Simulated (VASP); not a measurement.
# Si6CO in VASP: single point with PBE+D3(BJ)

Aim: the single point of Si6CO with PBE+D3(BJ).

Program: VASP 6.6.1. These are calculated values, not measurements. Logs are shortened: lines on timing, memory, paths and dates and some standing lists are left out, and cuts for length are marked.

## (1) The cell of the first run

The cell holds a slab with vacuum, 8 atoms: a = 3.816 Å, b = 3.816 Å, c = 26.141 Å, α = 90.00°, β = 90.00°, γ = 120.00°.

## (2) Single point, PBE+D3(BJ)

INCAR reads:

```
SYSTEM = Si6CO
PREC = Accurate
ENCUT = 520
EDIFF = 1E-6
ISMEAR = 0
SIGMA = 0.05
LREAL = .False.
LASPH = .True.
NELM = 120
ALGO = Normal
ISIF = 2
LWAVE = .False.
LCHARG = .False.
LDIPOL = .True.
IDIPOL = 3
DIPOL = 0.5 0.5 0.365
GGA = PE
IVDW = 12
NBANDS = 27
GGA_COMPAT = .False.
NELMDL = -8
```

KPOINTS reads:

```
Automatic mesh
0
Gamma
  9 9 1
  0 0 0
```

POSCAR reads:

```
Si6CO
1.0
    3.8155170209      0.0000000000      0.0000000000
   -1.9077585104      3.3043346686      0.0000000000
    0.0000000000      0.0000000000     26.1413829667
Si O C
6 1 1
Direct
    0.6666666667      0.3333333333      0.1530140928
    0.3333333333      0.6666666667      0.1834893547
    0.3333333333      0.6666666667      0.2737601106
    0.6666666667      0.3333333333      0.3029156836
    0.6666666667      0.3333333333      0.3943831624
    0.3333333333      0.6666666667      0.4204591234
    0.3333333333      1.0000000000      0.5734732162
    0.3333333333      1.0000000000      0.6174647679
```

Potentials or basis: VASP PAW PBE potentials, release 64 (Si, O, C).

Launch:

```
cat potpaw_PBE.64/Si/POTCAR potpaw_PBE.64/O/POTCAR potpaw_PBE.64/C/POTCAR > POTCAR
mpirun -np 1 vasp_std > vasp.out
```

OUTCAR:

```text
SYSTEM = Si6CO
   PREC = Accurate
   ENCUT = 520
   EDIFF = 1E-6
   ISMEAR = 0
   LREAL = .False.
   LASPH = .True.
   NELM = 120
   ISIF = 2
   GGA = PE
   IVDW = 12
   NELMDL = -8
 IVDW          = 12

 ion  position               nearest neighbor table
   1  0.667  0.333  0.153-   2 2.34   2 2.34   2 2.34
   2  0.333  0.667  0.183-   1 2.34   1 2.34   1 2.34   3 2.36
   3  0.333  0.667  0.274-   4 2.33   4 2.33   4 2.33   2 2.36
   4  0.667  0.333  0.303-   3 2.33   3 2.33   3 2.33   5 2.39
   5  0.667  0.333  0.394-   6 2.31   6 2.31   6 2.31   4 2.39
   6  0.333  0.667  0.420-   5 2.31   5 2.31   5 2.31
   7  0.333  0.000  0.573-   8 1.15
   8  0.333  0.000  0.617-   7 1.15

  LATTYP: Found a hexagonal cell.
 ALAT       =     3.8155170209
 C/A-ratio  =     6.8513343863

  Lattice vectors:

 A1 = (   3.8155170209,   0.0000000000,   0.0000000000)
 A2 = (  -1.9077585104,   3.3043346686,   0.0000000000)
 A3 = (   0.0000000000,   0.0000000000,  26.1413829667)

Analysis of symmetry for initial positions (statically):
=====================================================================
 Subroutine PRICEL returns:
 Original cell was already a primitive cell.

 Routine SETGRP: Setting up the symmetry group for a
 hexagonal supercell.

 Subroutine GETGRP returns: Found  1 space group operations
 (whereof  1 operations were pure point group operations)
 out of a pool of 24 trial point group operations.

The static configuration has the point symmetry C_1 .

Analysis of symmetry for dynamics (positions and initial velocities):
=====================================================================
 Subroutine PRICEL returns:
 Original cell was already a primitive cell.

 Routine SETGRP: Setting up the symmetry group for a
 hexagonal supercell.

 Subroutine GETGRP returns: Found  1 space group operations
 (whereof  1 operations were pure point group operations)
 out of a pool of 24 trial point group operations.

The dynamic configuration has the point symmetry C_1 .

 Subroutine INISYM returns: Found  1 space group operations
 (whereof  1 operations are pure point group operations),
 and found     1 'primitive' translations

----------------------------------------------------------------------------------------

                                     Primitive cell

  volume of cell :     329.5839

  direct lattice vectors                    reciprocal lattice vectors
     3.815517021  0.000000000  0.000000000     0.262087679  0.151316392  0.000000000
    -1.907758510  3.304334669  0.000000000     0.000000000  0.302632784  0.000000000
     0.000000000  0.000000000 26.141382967     0.000000000  0.000000000  0.038253523

  length of vectors
     3.815517021  3.815517021 26.141382967     0.302632784  0.302632784  0.038253523

  position of ions in fractional coordinates (direct lattice)
     0.666666667  0.333333333  0.153014093
     0.333333333  0.666666667  0.183489355
     0.333333333  0.666666667  0.273760111
     0.666666667  0.333333333  0.302915684
     0.666666667  0.333333333  0.394383162
     0.333333333  0.666666667  0.420459123
     0.333333333  0.000000000  0.573473216
     0.333333333  0.000000000  0.617464768

  ion indices of the primitive-cell ions
   primitive index   ion index
                 1           1
                 2           2
                 3           3
                 4           4
                 5           5
                 6           6
                 7           7
                 8           8

----------------------------------------------------------------------------------------

 KPOINTS: Automatic mesh

Automatic generation of k-mesh.
 Grid dimensions read from file:
 generate k-points for:    9    9    1

 Generating k-lattice:

  Cartesian coordinates                     Fractional coordinates (reciprocal lattice)
     0.029120853  0.016812932  0.000000000     0.111111111  0.000000000  0.000000000
     0.000000000  0.033625865  0.000000000     0.000000000  0.111111111  0.000000000
     0.000000000  0.000000000  0.038253523     0.000000000  0.000000000  1.000000000

  Length of vectors
     0.033625865  0.033625865  0.038253523

  Shift w.r.t. Gamma in fractional coordinates (k-lattice)
     0.000000000  0.000000000  0.000000000

 Subroutine IBZKPT returns following result:
 ===========================================

 Found     41 irreducible k-points:

 Following reciprocal coordinates:
            Coordinates               Weight
  0.000000  0.000000  0.000000      1.000000
  0.111111  0.000000  0.000000      2.000000
  0.000000  0.111111  0.000000      2.000000
 -0.111111  0.111111  0.000000      2.000000
  0.222222 -0.000000  0.000000      2.000000
  0.000000  0.222222  0.000000      2.000000
[... 16 lines left out ...]
  0.333333  0.111111  0.000000      2.000000
 -0.111111  0.444444  0.000000      2.000000
 [... further k-points ...]
   k-points           NKPTS =     41   k-points in BZ     NKDIM =     41   number of bands    NBANDS=     27
   number of dos      NEDOS =    301   number of ions     NIONS =      8
   total plane-waves  NPLWV = 153664
   dimension x,y,z NGX =    28 NGY =   28 NGZ =  196
   dimension x,y,z NGXF=    56 NGYF=   56 NGZF=  392
   ions per type =               6   1   1
   NGX,Y,Z   is equivalent  to a cutoff of  12.20, 12.20, 12.46 a.u.
   NGXF,Y,Z  is equivalent  to a cutoff of  24.40, 24.40, 24.93 a.u.
 SYSTEM =  Si6CO
   PREC   = accura    normal or accurate (medium, high low for compatibility)
   ISTART =      0    job   : 0-new  1-cont  2-samecut
   ICHARG =      2    charge: 1-file 2-atom 10-const
   ISPIN  =      1    spin polarized calculation?
   LNONCOLLINEAR =      F non collinear calculations
   LSORBIT =      F    spin-orbit coupling
   LASPH  =      T    aspherical Exc in radial PAW
   ENCUT  =  520.0 eV  38.22 Ry    6.18 a.u.   7.09  7.09 48.61*2*pi/ulx,y,z
   NELM   =    120;   NELMIN=  2; NELMDL= -8     # of ELM steps
   EDIFF  = 0.1E-05   stopping-criterion for ELM
   LREAL  =      F    real-space projection
   EDIFFG = 0.1E-04   stopping-criterion for IOM
   NSW    =      0    number of steps for IOM
   IBRION =     -1    ionic relax: 0-MD 1-quasi-New 2-CG
   NFREE  =      0    steps in history (QN), initial steepest desc. (CG)
   ISIF   =      2    stress and relaxation
   ISYM   =      2    0-nonsym 1-usesym 2-fastsym
   POTIM  = 0.5000    time-step for ionic-motion
   TEBEG  =    0.0;   TEEND  =   0.0 temperature during run
   PSTRESS=    0.0 pullay stress
   NELECT =      34.0000    total number of electrons
   NUPDOWN=      -1.0000    fix difference up-down
   EMIN   =  10.00;   EMAX   =-10.00  energy-range for DOS
   EFERMI =   0.00;   METHOD = LEGACY
   ISMEAR =     0;   SIGMA  =   0.05  broadening in eV -4-tet -1-fermi 0-gaus
   EFERMI_NEDOS =   21; number of points for ismear=-14 and -15
   IALGO  =     38    algorithm
   IMIX   =      4    mixing-type and parameters
     AMIX     =   0.40;   BMIX     =  1.00
     AMIX_MAG =   1.60;   BMIX_MAG =  1.00
  volume/ion in A,a.u.               =      41.20       278.02
  Fermi-wavevector in a.u.,A,eV,Ry     =   0.767796  1.450924  8.020779  0.589511
  Thomas-Fermi vector in A             =   1.868430
   LORBIT       =      0    0 simple, 1 ext, 2 COOP (PROOUT), +10 PAW based schemes
   GGA     = PE    functional components
   LHFCALC =     F    Hartree Fock is set to
   AEXX    =    0.0000 exact exchange contribution
   IVDW    =    12    specifies the selected vdW correction
   LEPSILON=     F    determine dielectric tensor
   LRPA    =     F    only Hartree local field effects (RPA)
 non-spin polarized calculation
 Gauss-broadening in eV      SIGMA  =   0.05
  energy-cutoff  :      520.00
  volume of cell :      329.58
 maximum number of plane-waves:      8937
   NGX = 15   NGY = 15   NGZ = 97

 dipolmoment           0.000000      0.000000     -0.003593 electrons x Angstroem

 number of electron      33.9999998 magnetization

 dipolmoment           0.000000      0.000000      0.008661 electrons x Angstroem

 Free energy of the ion-electron system (eV)
  ---------------------------------------------------
  ext. energy  EPLUGINS =         0.00000000
  ---------------------------------------------------
  free energy    TOTEN  =       -44.85282370 eV

  energy without entropy =      -44.84990037  energy(sigma->0) =      -44.85136203

 E-fermi :  -0.3383     XC(G=0):  -4.9621

 val. band max:       -0.3592930552   @ k =   0.0000   0.0000   0.0000
 cond. band min:      -0.2494321036   @ k =  -0.1111   0.3333   0.0000
 fundamental gap:      0.1098609515
 Fermi energy:        -0.3383122535

 k-point     1 :       0.0000    0.0000    0.0000
  band No.  band energies     occupation
      1     -25.3086      2.00000
      2     -12.1908      2.00000
      3     -11.3782      2.00000
      4     -10.4441      2.00000
      5     -10.2435      2.00000
      6      -7.5995      2.00000
[... 19 lines left out ...]
     26       3.0094      0.00000
     27       3.0095      0.00000

 k-point     2 :       0.1111    0.0000    0.0000
  band No.  band energies     occupation
      1     -25.3049      2.00000
      2     -12.0456      2.00000
      3     -11.2329      2.00000
      4     -10.2993      2.00000
      5     -10.2289      2.00000
      6      -7.6647      2.00000
[... 652 lines left out ...]
 k-point    24 :      -0.1111    0.4444    0.0000
  band No.  band energies     occupation
      1     -25.2801      2.00000
      2     -10.4382      2.00000
      3     -10.1536      2.00000
      4      -9.6407      2.00000
      5      -8.6429      2.00000
      6      -8.0181      2.00000
[... 19 lines left out ...]
     26       4.0930      0.00000
     27       4.4835      0.00000

 [... further k-points ...]

------------------------ aborting loop because EDIFF is reached ----------------------------------------

 vacuum level on the upper side and lower side of the slab       (xc-potential included)        -0.119        -0.240

 Edisp (eV)   -1.76173

 E8    (eV) :    -0.7348

  FORCE on cell =-STRESS in cart. coord.  units (eV):
  Direction    XX          YY          ZZ          XY          YZ          ZX
  --------------------------------------------------------------------------------------
  -------------------------------------------------------------------------------------
  Total       0.63540     0.63523    -1.29126    -0.00162     0.00416    -0.00427
  in kB       3.08882     3.08799    -6.27708    -0.00789     0.02022    -0.02077
  external pressure =       -0.03 kB  Pullay stress =        0.00 kB

 VOLUME and BASIS-vectors are now :
 -----------------------------------------------------------------------------
  energy-cutoff  :      520.00
  volume of cell :      329.58
      direct lattice vectors                 reciprocal lattice vectors
     3.815517021  0.000000000  0.000000000     0.262087679  0.151316392  0.000000000
    -1.907758510  3.304334669  0.000000000     0.000000000  0.302632784  0.000000000
     0.000000000  0.000000000 26.141382967     0.000000000  0.000000000  0.038253523

 POSITION                                       TOTAL-FORCE (eV/Angst)
 -----------------------------------------------------------------------------------
      1.90776      1.10144      4.00000         0.000245      0.000285      0.503898
     -0.00000      2.20289      4.79667         0.000112      0.000138     -0.596783
     -0.00000      2.20289      7.15647        -0.000750      0.000416      0.118272
      1.90776      1.10144      7.91863        -0.000251     -0.000835     -0.002767
      1.90776      1.10144     10.30972        -0.000442     -0.000536      0.001476
     -0.00000      2.20289     10.99138         0.001820     -0.001287      0.007449
      1.27184      0.00000     14.99138        -0.001467      0.003135      0.689226
      1.27184      0.00000     16.14138         0.000733     -0.001315     -0.720771
 -----------------------------------------------------------------------------------
    total drift:                                0.000665      0.000017     -0.001005

  FREE ENERGIE OF THE ION-ELECTRON SYSTEM (eV)
  ---------------------------------------------------
  free  energy   TOTEN  =       -46.6145491072 eV

  energy  without entropy=      -46.6116257843  energy(sigma->0) =      -46.61308745

 vacuum level on the upper side and lower side of the slab         4.368         4.261
```

Run time: 18 min. Hardware: 1 thread of Intel Xeon 8259CL, shared host; peak memory 0.58 GiB.

What came out:

| Quantity | Value |
| --- | --- |
| Free energy | -46.6145 eV |
| Largest force | 0.721 eV/Å |
| Band gap on the k mesh | zero (bands 17 and 18 overlap by 0.08 eV) |
| Dispersion energy per atom | -0.220 eV |

Forces on the atoms (eV/Å):
```
Si   0.000  0.000  0.504
Si   0.000  0.000 -0.597
Si  -0.001  0.000  0.118
Si   0.000 -0.001 -0.003
Si   0.000 -0.001  0.001
Si   0.002 -0.001  0.007
O   -0.001  0.003  0.689
C    0.001 -0.001 -0.721
```
